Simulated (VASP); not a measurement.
# EuH3Pd (Pm-3m) in VASP: single point with PBEsol+D3(BJ)

Aim: the single point of EuH3Pd with PBEsol+D3(BJ).

Program: VASP 6.6.1. These are calculated values, not measurements. Logs are shortened: lines on timing, memory, paths and dates and some standing lists are left out, and cuts for length are marked.

**1. The crystal as given**

Symmetry: Pm-3m, No. 221, cubic system. Conventional cell: a = 3.800 Å, b = 3.800 Å, c = 3.800 Å, α = 90.00°, β = 90.00°, γ = 90.00°. Around Eu (site symmetry m-3m) lie 12 H at 2.69 Å. H (site symmetry 4/mmm) is surrounded by 2 Pd at 1.90 Å. Pd (site symmetry m-3m) has 6 H at 1.90 Å as nearest neighbours.

**2. Single point, PBEsol+D3(BJ), collinear spin, typed start**

INCAR reads:

```
SYSTEM = EuH3Pd
PREC = Accurate
ENCUT = 520
EDIFF = 1E-6
ISMEAR = -1
SIGMA = 0.1
LREAL = .FALSE.
LASPH = .TRUE.
NELM = 150
ALGO = Normal
ISIF = 2
LWAVE = .FALSE.
LCHARG = .FALSE.
ISPIN = 2
MAGMOM = 9.1 0 0 0 0
LORBIT = 11
LMAXMIX = 6
GGA = PS
IVDW = 12
NBANDS = 27
```

KPOINTS reads:

```
Automatic mesh
0
Gamma
  6 6 6
  0.5 0.5 0.5
```

POSCAR reads:

```
EuH3Pd
1.0
    3.8001000000      0.0000000000      0.0000000000
    0.0000000000      3.8001000000      0.0000000000
    0.0000000000      0.0000000000      3.8001000000
Eu H Pd
1 3 1
Direct
    0.5000000000      0.5000000000      0.5000000000
    0.5000000000      0.0000000000      0.0000000000
    0.0000000000      0.5000000000      0.0000000000
    0.0000000000      0.0000000000      0.5000000000
    0.0000000000      0.0000000000      0.0000000000
```

Potentials or basis: VASP PAW PBE potentials, release 64 (Eu, H, Pd).

The run is started by

```
$ cat potpaw_PBE.64/Eu/POTCAR potpaw_PBE.64/H/POTCAR potpaw_PBE.64/Pd/POTCAR > POTCAR
$ mpirun -np 1 vasp_std > vasp.out
```

OUTCAR:

```text
SYSTEM = EuH3Pd
   PREC = Accurate
   ENCUT = 520
   EDIFF = 1E-6
   ISMEAR = -1
   LREAL = .FALSE.
   LASPH = .TRUE.
   NELM = 150
   ISIF = 2
   ISPIN = 2
   LORBIT = 11
   GGA = PS
   IVDW = 12
 IVDW          = 12

 ion  position               nearest neighbor table
   1  0.500  0.500  0.500-   5 3.29   5 3.29   5 3.29   5 3.29   5 3.29   5 3.29   5 3.29   5 3.29

   2  0.500  0.000  0.000-   5 1.90   5 1.90
   3  0.000  0.500  0.000-   5 1.90   5 1.90
   4  0.000  0.000  0.500-   5 1.90   5 1.90
   5  0.000  0.000  0.000-   2 1.90   3 1.90   4 1.90   4 1.90   3 1.90   2 1.90   1 3.29   1 3.29
                             1 3.29   1 3.29   1 3.29   1 3.29   1 3.29   1 3.29

  LATTYP: Found a simple cubic cell.
 ALAT       =     3.8001000000

  Lattice vectors:

 A1 = (   3.8001000000,   0.0000000000,   0.0000000000)
 A2 = (   0.0000000000,   3.8001000000,   0.0000000000)
 A3 = (   0.0000000000,   0.0000000000,   3.8001000000)

Analysis of symmetry for initial positions (statically):
=====================================================================
 Subroutine PRICEL returns:
 Original cell was already a primitive cell.

 Routine SETGRP: Setting up the symmetry group for a
 simple cubic supercell.

 Subroutine GETGRP returns: Found 48 space group operations
 (whereof 48 operations were pure point group operations)
 out of a pool of 48 trial point group operations.

The static configuration has the point symmetry O_h .

Analysis of symmetry for dynamics (positions and initial velocities):
=====================================================================
 Subroutine PRICEL returns:
 Original cell was already a primitive cell.

 Routine SETGRP: Setting up the symmetry group for a
 simple cubic supercell.

 Subroutine GETGRP returns: Found 48 space group operations
 (whereof 48 operations were pure point group operations)
 out of a pool of 48 trial point group operations.

The dynamic configuration has the point symmetry O_h .

Analysis of structural, dynamic, and magnetic symmetry:
=====================================================================
 Subroutine PRICEL returns:
 Original cell was already a primitive cell.

 Routine SETGRP: Setting up the symmetry group for a
 simple cubic supercell.

 Subroutine GETGRP returns: Found 48 space group operations
 (whereof 48 operations were pure point group operations)
 out of a pool of 48 trial point group operations.

The overall configuration has the point symmetry O_h .

 Subroutine INISYM returns: Found 48 space group operations
 (whereof 48 operations are pure point group operations),
 and found     1 'primitive' translations

----------------------------------------------------------------------------------------

                                     Primitive cell

  volume of cell :      54.8763

  direct lattice vectors                    reciprocal lattice vectors
     3.800100000  0.000000000  0.000000000     0.263150970  0.000000000  0.000000000
     0.000000000  3.800100000  0.000000000     0.000000000  0.263150970  0.000000000
     0.000000000  0.000000000  3.800100000     0.000000000  0.000000000  0.263150970

  length of vectors
     3.800100000  3.800100000  3.800100000     0.263150970  0.263150970  0.263150970

  position of ions in fractional coordinates (direct lattice)
     0.500000000  0.500000000  0.500000000
     0.500000000  0.000000000  0.000000000
     0.000000000  0.500000000  0.000000000
     0.000000000  0.000000000  0.500000000
     0.000000000  0.000000000  0.000000000

  ion indices of the primitive-cell ions
   primitive index   ion index
                 1           1
                 2           2
                 3           3
                 4           4
                 5           5

----------------------------------------------------------------------------------------

 KPOINTS: Automatic mesh

Automatic generation of k-mesh.
 Grid dimensions read from file:
 generate k-points for:    6    6    6

 Generating k-lattice:

  Cartesian coordinates                     Fractional coordinates (reciprocal lattice)
     0.043858495  0.000000000  0.000000000     0.166666667  0.000000000  0.000000000
     0.000000000  0.043858495  0.000000000     0.000000000  0.166666667  0.000000000
     0.000000000  0.000000000  0.043858495     0.000000000  0.000000000  0.166666667

  Length of vectors
     0.043858495  0.043858495  0.043858495

  Shift w.r.t. Gamma in fractional coordinates (k-lattice)
     0.500000000  0.500000000  0.500000000

 Subroutine IBZKPT returns following result:
 ===========================================

 Found     10 irreducible k-points:

 Following reciprocal coordinates:
            Coordinates               Weight
  0.083333  0.083333  0.083333      8.000000
  0.250000  0.083333  0.083333     24.000000
  0.416667  0.083333  0.083333     24.000000
  0.250000  0.250000  0.083333     24.000000
  0.416667  0.250000  0.083333     48.000000
  0.416667  0.416667  0.083333     24.000000
  0.250000  0.250000  0.250000      8.000000
  0.416667  0.250000  0.250000     24.000000
  0.416667  0.416667  0.250000     24.000000
  0.416667  0.416667  0.416667      8.000000
   k-points           NKPTS =     10   k-points in BZ     NKDIM =     10   number of bands    NBANDS=     27
   number of dos      NEDOS =    301   number of ions     NIONS =      5
   total plane-waves  NPLWV =  21952
   dimension x,y,z NGX =    28 NGY =   28 NGZ =   28
   dimension x,y,z NGXF=    56 NGYF=   56 NGZF=   56
   ions per type =               1   3   1
   NGX,Y,Z   is equivalent  to a cutoff of  12.25, 12.25, 12.25 a.u.
   NGXF,Y,Z  is equivalent  to a cutoff of  24.50, 24.50, 24.50 a.u.
 SYSTEM =  EuH3Pd
   PREC   = accura    normal or accurate (medium, high low for compatibility)
   ISTART =      0    job   : 0-new  1-cont  2-samecut
   ICHARG =      2    charge: 1-file 2-atom 10-const
   ISPIN  =      2    spin polarized calculation?
   LNONCOLLINEAR =      F non collinear calculations
   LSORBIT =      F    spin-orbit coupling
   LASPH  =      T    aspherical Exc in radial PAW
   ENCUT  =  520.0 eV  38.22 Ry    6.18 a.u.   7.07  7.07  7.07*2*pi/ulx,y,z
   NELM   =    150;   NELMIN=  2; NELMDL= -5     # of ELM steps
   EDIFF  = 0.1E-05   stopping-criterion for ELM
   LREAL  =      F    real-space projection
   EDIFFG = 0.1E-04   stopping-criterion for IOM
   NSW    =      0    number of steps for IOM
   IBRION =     -1    ionic relax: 0-MD 1-quasi-New 2-CG
   NFREE  =      0    steps in history (QN), initial steepest desc. (CG)
   ISIF   =      2    stress and relaxation
   ISYM   =      2    0-nonsym 1-usesym 2-fastsym
   POTIM  = 0.5000    time-step for ionic-motion
   TEBEG  =    0.0;   TEEND  =   0.0 temperature during run
   PSTRESS=    0.0 pullay stress
   NELECT =      30.0000    total number of electrons
   NUPDOWN=      -1.0000    fix difference up-down
   EMIN   =  10.00;   EMAX   =-10.00  energy-range for DOS
   EFERMI =   0.00;   METHOD = LEGACY
   ISMEAR =    -1;   SIGMA  =   0.10  broadening in eV -4-tet -1-fermi 0-gaus
   EFERMI_NEDOS =   21; number of points for ismear=-14 and -15
   IALGO  =     38    algorithm
   IMIX   =      4    mixing-type and parameters
     AMIX     =   0.40;   BMIX     =  1.00
     AMIX_MAG =   1.60;   BMIX_MAG =  1.00
  volume/ion in A,a.u.               =      10.98        74.06
  Fermi-wavevector in a.u.,A,eV,Ry     =   1.338608  2.529603 24.379906  1.791873
  Thomas-Fermi vector in A             =   2.467065
   LORBIT       =     11    0 simple, 1 ext, 2 COOP (PROOUT), +10 PAW based schemes
   GGA     = PS    functional components
   LHFCALC =     F    Hartree Fock is set to
   AEXX    =    0.0000 exact exchange contribution
   IVDW    =    12    specifies the selected vdW correction
   LEPSILON=     F    determine dielectric tensor
   LRPA    =     F    only Hartree local field effects (RPA)
 spin polarized calculation
  energy-cutoff  :      520.00
  volume of cell :       54.88
 maximum number of plane-waves:      1486
 NGX is ok and might be reduce to    28
   NGX = 15   NGY = 15   NGZ = 15

 number of electron      30.0000003 magnetization       6.8186937

 Free energy of the ion-electron system (eV)
  ---------------------------------------------------
  ext. energy  EPLUGINS =         0.00000000
  ---------------------------------------------------
  free energy    TOTEN  =       -30.53826730 eV

  energy without entropy =      -30.41544239  energy(sigma->0) =      -30.47685484

 E-fermi :   5.0559     XC(G=0): -11.1985

 val. band max:        5.0175222452   @ k =   0.2500   0.2500   0.0833
 cond. band min:       5.6326485711   @ k =   0.4167   0.0833   0.0833
 fundamental gap:      0.6151263259
 Fermi energy:         5.0559026233

 spin component 1

 k-point     1 :       0.0833    0.0833    0.0833
  band No.  band energies     occupation
      1     -36.3904      1.00000
      2     -15.0514      1.00000
      3     -15.0409      1.00000
      4     -15.0409      1.00000
      5      -3.6281      1.00000
      6      -1.4739      1.00000
[... 19 lines left out ...]
     26      11.3910      0.00000
     27      11.3910      0.00000

 k-point     2 :       0.2500    0.0833    0.0833
  band No.  band energies     occupation
      1     -36.3831      1.00000
      2     -15.2118      1.00000
      3     -15.0326      1.00000
      4     -15.0282      1.00000
      5      -2.9743      1.00000
      6      -1.3573      1.00000
[... 229 lines left out ...]
     26      11.9239      0.00000
     27      12.8056      0.00000

 k-point    10 :       0.4167    0.4167    0.4167
  band No.  band energies     occupation
      1     -36.3484      1.00000
      2     -15.2659      1.00000
      3     -15.2622      1.00000
      4     -15.2622      1.00000
      5      -0.3124      1.00000
      6      -0.1631      1.00000
[... 19 lines left out ...]
     26      11.8135      0.00000
     27      12.5585      0.00000
 Fermi energy:         5.0559026233

 spin component 2

 k-point     1 :       0.0833    0.0833    0.0833
  band No.  band energies     occupation
      1     -33.3757      1.00000
      2     -12.8478      1.00000
      3     -12.8296      1.00000
      4     -12.8296      1.00000
      5      -3.4568      1.00000
      6      -1.4449      1.00000
[... 19 lines left out ...]
     26      12.0155      0.00000
     27      12.0752      0.00000

 k-point     2 :       0.2500    0.0833    0.0833
  band No.  band energies     occupation
      1     -33.3661      1.00000
      2     -13.0598      1.00000
      3     -12.8203      1.00000
      4     -12.8131      1.00000
      5      -2.7795      1.00000
      6      -1.3400      1.00000
[... 232 lines left out ...]
 k-point    10 :       0.4167    0.4167    0.4167
  band No.  band energies     occupation
      1     -33.3210      1.00000
      2     -13.1127      1.00000
      3     -13.1064      1.00000
      4     -13.1064      1.00000
      5      -0.1966      1.00000
      6      -0.0787      1.00000
[... 19 lines left out ...]
     26      12.7061      0.00000
     27      13.5551      0.00000

------------------------ aborting loop because EDIFF is reached ----------------------------------------

 Edisp (eV)   -1.14462

 E8    (eV) :    -0.7723

  FORCE on cell =-STRESS in cart. coord.  units (eV):
  Direction    XX          YY          ZZ          XY          YZ          ZX
  --------------------------------------------------------------------------------------
  -------------------------------------------------------------------------------------
  Total      -2.57944    -2.57944    -2.57944     0.00000     0.00000    -0.00000
  in kB     -75.30979   -75.30979   -75.30979     0.00000     0.00000    -0.00000
  external pressure =      -75.31 kB  Pullay stress =        0.00 kB

 VOLUME and BASIS-vectors are now :
 -----------------------------------------------------------------------------
  energy-cutoff  :      520.00
  volume of cell :       54.88
      direct lattice vectors                 reciprocal lattice vectors
     3.800100000  0.000000000  0.000000000     0.263150970  0.000000000  0.000000000
     0.000000000  3.800100000  0.000000000     0.000000000  0.263150970  0.000000000
     0.000000000  0.000000000  3.800100000     0.000000000  0.000000000  0.263150970

 POSITION                                       TOTAL-FORCE (eV/Angst)
 -----------------------------------------------------------------------------------
      1.90005      1.90005      1.90005         0.000000      0.000000      0.000000
      1.90005      0.00000      0.00000         0.000000      0.000000      0.000000
      0.00000      1.90005      0.00000         0.000000      0.000000      0.000000
      0.00000      0.00000      1.90005         0.000000      0.000000      0.000000
      0.00000      0.00000      0.00000         0.000000      0.000000      0.000000
 -----------------------------------------------------------------------------------
    total drift:                                0.000000      0.000000      0.000000

  FREE ENERGIE OF THE ION-ELECTRON SYSTEM (eV)
  ---------------------------------------------------
  free  energy   TOTEN  =       -31.6828833869 eV

  energy  without entropy=      -31.5600584726  energy(sigma->0) =      -31.62147093

 total charge

# of ion       s       p       d       f       tot
--------------------------------------------------
    1        2.026   5.723   0.344   6.588  14.681
    2        0.482   0.018   0.000   0.000   0.500
    3        0.482   0.018   0.000   0.000   0.500
    4        0.482   0.018   0.000   0.000   0.500
    5        0.488   0.590   8.587   0.000   9.665
--------------------------------------------------
tot          3.959   6.369   8.931   6.588  25.846

 magnetization (x)

# of ion       s       p       d       f       tot
--------------------------------------------------
    1       -0.010  -0.098   0.071   6.555   6.518
    2       -0.010   0.001   0.000   0.000  -0.009
    3       -0.010   0.001   0.000   0.000  -0.009
    4       -0.010   0.001   0.000   0.000  -0.009
    5        0.001   0.005  -0.018   0.000  -0.012
--------------------------------------------------
tot         -0.039  -0.091   0.053   6.555   6.478
```

Run time: 79 s. Hardware: 1 thread of AMD EPYC 7R43 (Zen 3), shared host; peak memory 0.17 GiB.

What came out:

| Quantity | Value |
| --- | --- |
| Free energy | -31.6829 eV |
| Pressure | -7.5 GPa |
| Band gap on the k mesh | none (metal or under the smearing width) |
| Net moment | 6.82 μB per cell |
| Site moments | Eu +6.52; H -0.01; Pd -0.01 μB |
| Valence electrons inside the program's atomic spheres | Eu 14.68; H 0.50; Pd 9.66 |
| Dispersion energy per atom | -0.229 eV |

Caveat: the PAW data sets were made with another functional, which shifts forces and pressure a little; spin-orbit coupling is left out, which moves the levels of the heavy elements; without U or exact exchange the f levels are misplaced, which can shift volumes; pairwise dispersion overbinds metals, which lowers pressure and volume.
